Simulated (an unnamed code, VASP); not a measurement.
# B (Boron): VASP beside the unnamed code, part 2 of 2

Wanted: the spread between two codes on one cell, functional and k mesh.

VASP 6.6.1 and the unnamed code.

So far. Step 2 (unnamed code: single point, PBEsol): The run ends at a pressure of -5.22 GPa, with forces up to 0.22 eV/Å. Step 3 (VASP: single point, PBEsol): The run ends at a pressure of -4.73 GPa, with forces up to 0.22 eV/Å.

## 5. Other set-ups

Further runs change the set-up of one program: the unnamed code's method, potentials or start, or VASP's data sets, cutoff or form of LDA. The table gives the unnamed code less VASP for each quantity, since a change that brings one quantity closer may part another.

```
                                        run  r.m.s. force difference (meV/Å)  pressure (GPa)  gap on the k mesh (eV)  pressure without the unnamed code's Pulay correction (GPa)
                                   as above                               16           -0.50                  0.0022                                             -0.84
                       cores kept as stored                               13           -0.33                  0.0013                                             -0.68
         unnamed's all-electron LAPW method                               17           -0.58                  0.0028
   unnamed's larger PAW set (cutoff 760 eV)                               15           -0.54                  0.0022
norm-conserving potentials (cutoff 1034 eV)                              1.5            0.22                  0.0063                                              0.14
```

Wall times of the further runs, in the table's order: the unnamed code 1.7 s, the unnamed code 16 s, the unnamed code 2.6 s and the unnamed code 5.4 s, on 4 threads of Arm Neoverse V2, shared host.

## 6. The unnamed code: single point, PBE

With cell and atoms fixed, the geometry can't cause a difference; cores, projectors, grids and the points listed under the comparison can. The cell compared in this pair holds 86.92 Å³, against 87.83 Å³ for the pair before.

The cell is taken from a series of VASP runs on this material, whose earlier steps may have relaxed, scaled or displaced it; both programs get it as it stands.

The input, input.yaml:

```yaml
crystal:
  lattice:
    - [2.44945517, 1.4141936, 4.18225327]
    - [-2.44945517, 1.4141936, 4.18225327]
    - [0.0, -2.82838721, 4.18225327]
  atoms:
    - { symbol: B, position: [0.77891527, 0.77891527, 0.36945822] }
    - { symbol: B, position: [0.36945822, 0.77891527, 0.77891527] }
    - { symbol: B, position: [0.77891527, 0.36945822, 0.77891527] }
    - { symbol: B, position: [0.63054178, 0.22108473, 0.22108473] }
    - { symbol: B, position: [0.22108473, 0.22108473, 0.63054178] }
    - { symbol: B, position: [0.22108473, 0.63054178, 0.22108473] }
    - { symbol: B, position: [0.98970833, 0.98970833, 0.34598125] }
    - { symbol: B, position: [0.34598125, 0.98970833, 0.98970833] }
    - { symbol: B, position: [0.98970833, 0.34598125, 0.98970833] }
    - { symbol: B, position: [0.65401875, 0.01029167, 0.01029167] }
    - { symbol: B, position: [0.01029167, 0.01029167, 0.65401875] }
    - { symbol: B, position: [0.01029167, 0.65401875, 0.01029167] }
hamiltonian:
  xc: pbe
  pseudopotentials: { kind: paw }
kpoints:
  mp_grid: { grid: [8, 8, 8] }
scf:
  occupations: { method: gaussian, width: 0.03 }
  n_extra_bands: 7
output:
  forces: true
  stress: true
  eigenvalues: true
  write_density: true
  write_potential: true
  elf: true
  volumetric_format: npy
```

On the command line:

```
dft run input.yaml --threads 4 --pin off --max-ram 9216MiB --backend cpu --events-out ev --progress --plain --runs-dir out
```

Numbers of over 12 decimals in the logs are rounded to 6 here.

Log:

```text
[...]
Crystal: 12 atoms, lattice volume = 86.924 Å³
Basis set: ecut = 420 eV, 1693 PW (Γ), exchange–correlation on 72×72×72 points (8 copies of the dense FFT grid, shifted against one another)
Bands: 25, of which v1, the nominal top of the filled ones, is band 18 counted from 1 (17 counted from 0)
Symmetry: 12 space group operations
[...]
k-points: 65 of 512
[...]
k-point 0: bands = [... 14 lower, 7.7038, 8.2393, 8.2393, 8.7289, 10.5827, 13.6180, 13.6180, 13.8084, ... 3 higher]
  k-point 1: bands = [... 14 lower, 7.5756, 7.9777, 8.0552, 8.4268, 10.7156, 12.8209, 13.1387, 14.3546, ... 3 higher]
  k-point 2: bands = [... 14 lower, 6.8043, 6.9548, 7.5395, 8.4214, 11.1063, 12.4059, 12.9975, 14.0025, ... 3 higher]
  k-point 64: bands = [... 14 lower, 6.0945, 7.2081, 7.2081, 9.0841, 11.7022, 11.8647, 11.8647, 13.9945, ... 3 higher]
[key lines of the parts left out:]
SCF converged after 7 iterations
Free energy (F): -1870.972419 eV
Fermi energy:    9.816632 eV
P = ⅓ Tr σ = -0.0741 GPa (-0.741 kbar)
```

Run time: 3.2 s. Hardware: 4 threads of Arm Neoverse V2, shared host; peak memory 0.44 GiB.

The run ends at a pressure of -0.07 GPa, with forces up to 0.012 eV/Å.

## 7. VASP: single point, PBE

The same cell, functional, mesh and smearing now go to VASP, with its own data sets and cutoff.

The input asks for a relaxation, which ended at its first step since no free force or stress exceeded the threshold; so it serves as a single point.

The input, INCAR:

```
SYSTEM = B
PREC = Accurate
ENCUT = 520
EDIFF = 1E-07
NELM = 100
ISMEAR = 0
SIGMA = 0.03
LREAL = .FALSE.
ALGO = Normal
GGA = PE
NBANDS = 30
LORBIT = 11
LWAVE = .FALSE.
LCHARG = .FALSE.
KPAR = 16
IBRION = 2
NSW = 50
ISIF = 3
EDIFFG = -0.005
LASPH = .TRUE.
```

The input, POSCAR:

```
B
1.0
    2.4494551747      1.4141936044      4.1822532707
   -2.4494551747      1.4141936044      4.1822532707
    0.0000000000     -2.8283872089      4.1822532707
B
12
Direct
    0.7789152686      0.7789152686      0.3694582218
    0.3694582218      0.7789152686      0.7789152686
    0.7789152686      0.3694582218      0.7789152686
    0.6305417782      0.2210847314      0.2210847314
    0.2210847314      0.2210847314      0.6305417782
    0.2210847314      0.6305417782      0.2210847314
    0.9897083315      0.9897083315      0.3459812484
    0.3459812484      0.9897083315      0.9897083315
    0.9897083315      0.3459812484      0.9897083315
    0.6540187516      0.0102916685      0.0102916685
    0.0102916685      0.0102916685      0.6540187516
    0.0102916685      0.6540187516      0.0102916685
```

The input, KPOINTS:

```
Automatic mesh
0
Gamma
8 8 8
0 0 0
```

Potentials, in the order of the species: B (PBE family, release 64).

On the command line:

```
mpirun -np 16 vasp_std
```

Log:

```text
[banner, memory and clock lines left out]
running   16 mpi-ranks, on    1 nodes
[...]
[... a notice as in an earlier step ...]

 LDA part: xc-table for (Slater+PW92), standard interpolation
 POSCAR, INCAR and KPOINTS ok, starting setup
[...]
entering main loop
       N       E                     dE             d eps       ncg     rms          rms(c)
DAV:   1     0.732739971027E+02    0.73274E+02   -0.16688E+04  3900   0.110E+03
DAV:   2    -0.793673343503E+02   -0.15264E+03   -0.14499E+03  4870   0.219E+02
DAV:   3    -0.850261025073E+02   -0.56588E+01   -0.56088E+01  5202   0.374E+01
DAV:   4    -0.850675312113E+02   -0.41429E-01   -0.41382E-01  5112   0.332E+00
[...]
DAV:  13    -0.804585734048E+02   -0.67044E-05   -0.19406E-05  4720   0.217E-02    0.239E-03
DAV:  14    -0.804585737054E+02   -0.30051E-06   -0.11275E-06  4932   0.531E-03    0.105E-03
DAV:  15    -0.804585737433E+02   -0.37933E-07   -0.20672E-07  3840   0.256E-03
   1 F= -.80458574E+02 E0= -.80458574E+02  d E =-.804586E+02
[...]
reached required accuracy - stopping structural energy minimisation
```

Hardware: 16 MPI ranks of Intel Xeon Platinum 8488C (Sapphire Rapids), shared host.

From OUTCAR (step 7):

```text
  Total       -0.0005721     -0.0005721      0.0071877      0.0000000     -0.0000000      0.0000000
  in kB       -0.0105442     -0.0105442      0.1324835      0.0000000     -0.0000000      0.0000000
  external PRESSURE =       0.0371317 kB  Pullay stress =       0.0000000 kB

 POSITION                                       TOTAL-FORCE (eV/Angst)
 -----------------------------------------------------------------------------------
      0.00000      1.15810      8.06041         0.000000     -0.000200      0.000449
     -1.00295     -0.57905      8.06041         0.000174      0.000100      0.000449
      1.00295     -0.57905      8.06041        -0.000174      0.000100      0.000449
      1.00295      0.57905      4.48635        -0.000174     -0.000100     -0.000449
      0.00000     -1.15810      4.48635         0.000000      0.000200     -0.000449
     -1.00295      0.57905      4.48635         0.000174     -0.000100     -0.000449
      0.00000      1.82071      9.72540         0.000000     -0.000480      0.000383
     -1.57678     -0.91035      9.72540         0.000416      0.000240      0.000383
      1.57678     -0.91035      9.72540        -0.000416      0.000240      0.000383
      1.57678      0.91035      2.82136        -0.000416     -0.000240     -0.000383
      0.00000     -1.82071      2.82136         0.000000      0.000480     -0.000383
     -1.57678      0.91035      2.82136         0.000416     -0.000240     -0.000383
 -----------------------------------------------------------------------------------
    total drift:                                0.000000      0.000000     -0.000000

  FREE ENERGIE OF THE ION-ELECTRON SYSTEM (eV)
  ---------------------------------------------------
  free  energy   TOTEN  =       -80.4585737433 eV

  energy  without entropy=      -80.4585737433  energy(sigma->0) =      -80.45857374

 reached required accuracy - stopping structural energy minimisation

[... 3 further parts left out ...]
[key lines of the parts left out:]
E-fermi :   6.0438
```

## 8. Comparison

What differs besides the data sets and the points named for the pairs above, as far as they apply: the cutoff is 420 eV in the unnamed code and 520 eV in VASP. Total energies have different zeros and are not compared.

Compared:

```
                                        quantity  unnamed  VASP  difference
                                  pressure (GPa)   -0.07   0.00       -0.08
pressure without the unnamed code's Pulay correction (GPa)   -0.44   0.00       -0.45
                          gap on the k mesh (eV)   1.466  1.464      +0.002
```

At this near-relaxed geometry the largest component of a force difference is 12 meV/Å. A gap on the mesh is an upper bound, since the band edges may lie between its points. The unnamed code's pressure holds a Pulay correction of 0.37 GPa; VASP's holds none.

## 9. VASP: single point, LDA

A single point gives forces, pressure and levels at one fixed geometry, so differences don't come from the geometry; what else differs is listed under the comparison. The cell compared in this pair holds 83.94 Å³, against 86.92 Å³ for the pair before.

The input asks for a relaxation, which ended at its first step since no free force or stress exceeded the threshold; so it serves as a single point.

INCAR: that of step 7 with these lines changed.

```diff
@@ -9,3 +9,3 @@
 ALGO = Normal
-GGA = PE
+GGA = CA
 NBANDS = 30
```

The input, POSCAR:

```
B
1.0
    2.4216011516      1.3981120767      4.1323676609
   -2.4216011516      1.3981120767      4.1323676609
    0.0000000000     -2.7962241535      4.1323676609
B
12
Direct
    0.7784888760      0.7784888760      0.3700202155
    0.3700202155      0.7784888760      0.7784888760
    0.7784888760      0.3700202155      0.7784888760
    0.6299797845      0.2215111240      0.2215111240
    0.2215111240      0.2215111240      0.6299797845
    0.2215111240      0.6299797845      0.2215111240
    0.9895306305      0.9895306305      0.3457328460
    0.3457328460      0.9895306305      0.9895306305
    0.9895306305      0.3457328460      0.9895306305
    0.6542671540      0.0104693695      0.0104693695
    0.0104693695      0.0104693695      0.6542671540
    0.0104693695      0.6542671540      0.0104693695
```

KPOINTS is that of step 7.

Potentials, in the order of the species: B (LDA family, release 64).

On the command line:

```
mpirun -np 16 vasp_std
```

Log:

```text
[banner, memory and clock lines left out]
running   16 mpi-ranks, on    1 nodes
[...]
[... a notice as in an earlier step ...]

 LDA part: xc-table for (Slater(with rela. corr.)+CA(PZ))
 , standard interpolation
 POSCAR, INCAR and KPOINTS ok, starting setup
[...]
entering main loop
       N       E                     dE             d eps       ncg     rms          rms(c)
DAV:   1     0.667124251978E+02    0.66712E+02   -0.16808E+04  3900   0.110E+03
DAV:   2    -0.896244507320E+02   -0.15634E+03   -0.14897E+03  4870   0.223E+02
DAV:   3    -0.951591528528E+02   -0.55347E+01   -0.54925E+01  5224   0.378E+01
DAV:   4    -0.951965621076E+02   -0.37409E-01   -0.37369E-01  5126   0.323E+00
[...]
DAV:  13    -0.896100438688E+02   -0.11339E-05   -0.92168E-06  5088   0.149E-02    0.207E-03
DAV:  14    -0.896100437480E+02    0.12076E-06   -0.63823E-07  4742   0.399E-03    0.829E-04
DAV:  15    -0.896100437267E+02    0.21365E-07   -0.92068E-08  3230   0.172E-03
   1 F= -.89610044E+02 E0= -.89610044E+02  d E =-.896100E+02
[...]
reached required accuracy - stopping structural energy minimisation
```

OUTCAR, selected parts (step 9):

```text
  Total       -0.0133164     -0.0133164      0.0387192      0.0000000     -0.0000000      0.0000000
  in kB       -0.2541566     -0.2541566      0.7389958      0.0000000     -0.0000000      0.0000000
  external PRESSURE =       0.0768942 kB  Pullay stress =       0.0000000 kB

 POSITION                                       TOTAL-FORCE (eV/Angst)
 -----------------------------------------------------------------------------------
      0.00000      1.14217      7.96306         0.000000     -0.000161      0.002168
     -0.98915     -0.57108      7.96306         0.000140      0.000081      0.002168
      0.98915     -0.57108      7.96306        -0.000140      0.000081      0.002168
      0.98915      0.57108      4.43404        -0.000140     -0.000081     -0.002168
      0.00000     -1.14217      4.43404         0.000000      0.000161     -0.002168
     -0.98915      0.57108      4.43404         0.000140     -0.000081     -0.002168
      0.00000      1.80020      9.60690         0.000000     -0.001120     -0.000360
     -1.55902     -0.90010      9.60690         0.000970      0.000560     -0.000360
      1.55902     -0.90010      9.60690        -0.000970      0.000560     -0.000360
      1.55902      0.90010      2.79020        -0.000970     -0.000560      0.000360
      0.00000     -1.80020      2.79020         0.000000      0.001120      0.000360
     -1.55902      0.90010      2.79020         0.000970     -0.000560      0.000360
 -----------------------------------------------------------------------------------
    total drift:                                0.000000      0.000000     -0.000000

  FREE ENERGIE OF THE ION-ELECTRON SYSTEM (eV)
  ---------------------------------------------------
  free  energy   TOTEN  =       -89.6100437267 eV

  energy  without entropy=      -89.6100437267  energy(sigma->0) =      -89.61004373

[... 2 parts as in an earlier step ...]

[... 2 further parts left out ...]
[key lines of the parts left out:]
E-fermi :   6.5047
```

## 10. The unnamed code: single point, LDA

The same cell, functional (in two slightly different forms), mesh and smearing now go to the unnamed code, which takes its cutoff from its data sets.

The cell is taken from a series of VASP runs on this material, whose earlier steps may have relaxed, scaled or displaced it; both programs get it as it stands.

The input, input.yaml:

```yaml
crystal:
  lattice:
    - [2.42160115, 1.39811208, 4.13236766]
    - [-2.42160115, 1.39811208, 4.13236766]
    - [0.0, -2.79622415, 4.13236766]
  atoms:
    - { symbol: B, position: [0.77848888, 0.77848888, 0.37002022] }
    - { symbol: B, position: [0.37002022, 0.77848888, 0.77848888] }
    - { symbol: B, position: [0.77848888, 0.37002022, 0.77848888] }
    - { symbol: B, position: [0.62997978, 0.22151112, 0.22151112] }
    - { symbol: B, position: [0.22151112, 0.22151112, 0.62997978] }
    - { symbol: B, position: [0.22151112, 0.62997978, 0.22151112] }
    - { symbol: B, position: [0.98953063, 0.98953063, 0.34573285] }
    - { symbol: B, position: [0.34573285, 0.98953063, 0.98953063] }
    - { symbol: B, position: [0.98953063, 0.34573285, 0.98953063] }
    - { symbol: B, position: [0.65426715, 0.01046937, 0.01046937] }
    - { symbol: B, position: [0.01046937, 0.01046937, 0.65426715] }
    - { symbol: B, position: [0.01046937, 0.65426715, 0.01046937] }
hamiltonian:
  xc: lda
  pseudopotentials: { kind: paw }
kpoints:
  mp_grid: { grid: [8, 8, 8] }
scf:
  occupations: { method: gaussian, width: 0.03 }
  n_extra_bands: 7
output:
  forces: true
  stress: true
  eigenvalues: true
```

On the command line:

```
dft run input.yaml --threads 4 --pin off --max-ram 9216MiB --backend cpu --events-out ev --progress --plain --runs-dir out
```

Log:

```text
[...]
Crystal: 12 atoms, lattice volume = 83.945 Å³
Basis set: ecut = 420 eV, 1669 PW (Γ)
Bands: 25, of which v1, the nominal top of the filled ones, is band 18 counted from 1 (17 counted from 0)
Symmetry: 12 space group operations
[...]
k-points: 65 of 512
[...]
k-point 0: bands = [... 14 lower, 7.8255, 8.4947, 8.4947, 8.9229, 10.6624, 13.9401, 13.9401, 14.0659, ... 3 higher]
  k-point 1: bands = [... 14 lower, 7.7368, 8.2115, 8.2791, 8.6480, 10.8065, 13.0909, 13.4367, 14.6529, ... 3 higher]
  k-point 2: bands = [... 14 lower, 7.0392, 7.1430, 7.7165, 8.6733, 11.2726, 12.6159, 13.2881, 14.3335, ... 3 higher]
  k-point 64: bands = [... 14 lower, 6.2031, 7.3435, 7.3435, 9.2885, 11.8949, 12.1229, 12.1229, 14.3760, ... 3 higher]
[key lines of the parts left out:]
SCF converged after 6 iterations
Free energy (F): -1797.285806 eV
Fermi energy:    9.975463 eV
P = ⅓ Tr σ = -0.3202 GPa (-3.202 kbar)
```

Run time: 2.3 s. Hardware: 4 threads; peak memory 0.42 GiB; 8.5 s of CPU time.

The run ends at a pressure of -0.32 GPa, with forces up to 0.016 eV/Å.

## 11. Side by side

What differs besides the data sets and the points named for the pairs above, as far as they apply: the two LDA forms differ slightly; VASP's log shows a relativistic correction to its local exchange, the unnamed code's none. Total energies have different zeros and are not compared.

Both answers:

```
                                        quantity  unnamed  VASP  difference
                                  pressure (GPa)   -0.32   0.01       -0.33
pressure without the unnamed code's Pulay correction (GPa)   -0.74   0.01       -0.75
                          gap on the k mesh (eV)   1.374  1.371      +0.003
```

At this near-relaxed geometry the largest component of a force difference is 14 meV/Å. A gap on the mesh is an upper bound, since the band edges may lie between its points. The unnamed code's pressure holds a Pulay correction of 0.42 GPa; VASP's holds none.

## 12. Summary of results

```json
{
  "r.m.s. force difference (single point, PBEsol)": "16 meV/Å",
  "difference in gap on the k mesh (single point, PBE)": "0.0020 eV",
  "r.m.s. force difference (single point, PBE)": "7.1 meV/Å",
  "difference in gap on the k mesh (single point, LDA)": "0.0028 eV",
  "r.m.s. force difference (single point, LDA)": "9.2 meV/Å"
}
```

**Reading.** The r.m.s. force difference is 16 meV/Å (single point, PBEsol), beyond the 12 meV/Å picked in this series as the mark of a large difference. Single point, PBEsol, cores kept as stored: the difference in pressure goes from -0.50 to -0.33 GPa; the difference in gap on the k mesh goes from 0.0022 to 0.0013 eV. Single point, PBEsol, the unnamed code's all-electron LAPW method: the difference in gap on the k mesh goes from 0.0022 to 0.0028 eV. Single point, PBEsol, norm-conserving potentials (cutoff 1034 eV): r.m.s. force difference goes from 16 to 1.5 meV/Å; the difference in pressure goes from -0.50 to 0.22 GPa; the difference in gap on the k mesh goes from 0.0022 to 0.0063 eV; the difference in pressure without the unnamed code's Pulay correction goes from -0.84 to 0.14 GPa. 1 further run of this series is not shown here. Such differences can come from data sets, numerical settings and the points named under the comparisons, not from the functional's error against experiment.

[Lines on the potential files, build, host, timing and source positions are cut from VASP's logs without a mark.]

[Logs are printed without paths, hosts, clocks, repeated set-up lines and the standing remarks that a program may print on its own settings, such as how far it seeks lower states.]

[Hosts, paths, dates, database ids (printed as entryN), source tags and the programs' standing remarks are cut or masked in the printed files.]
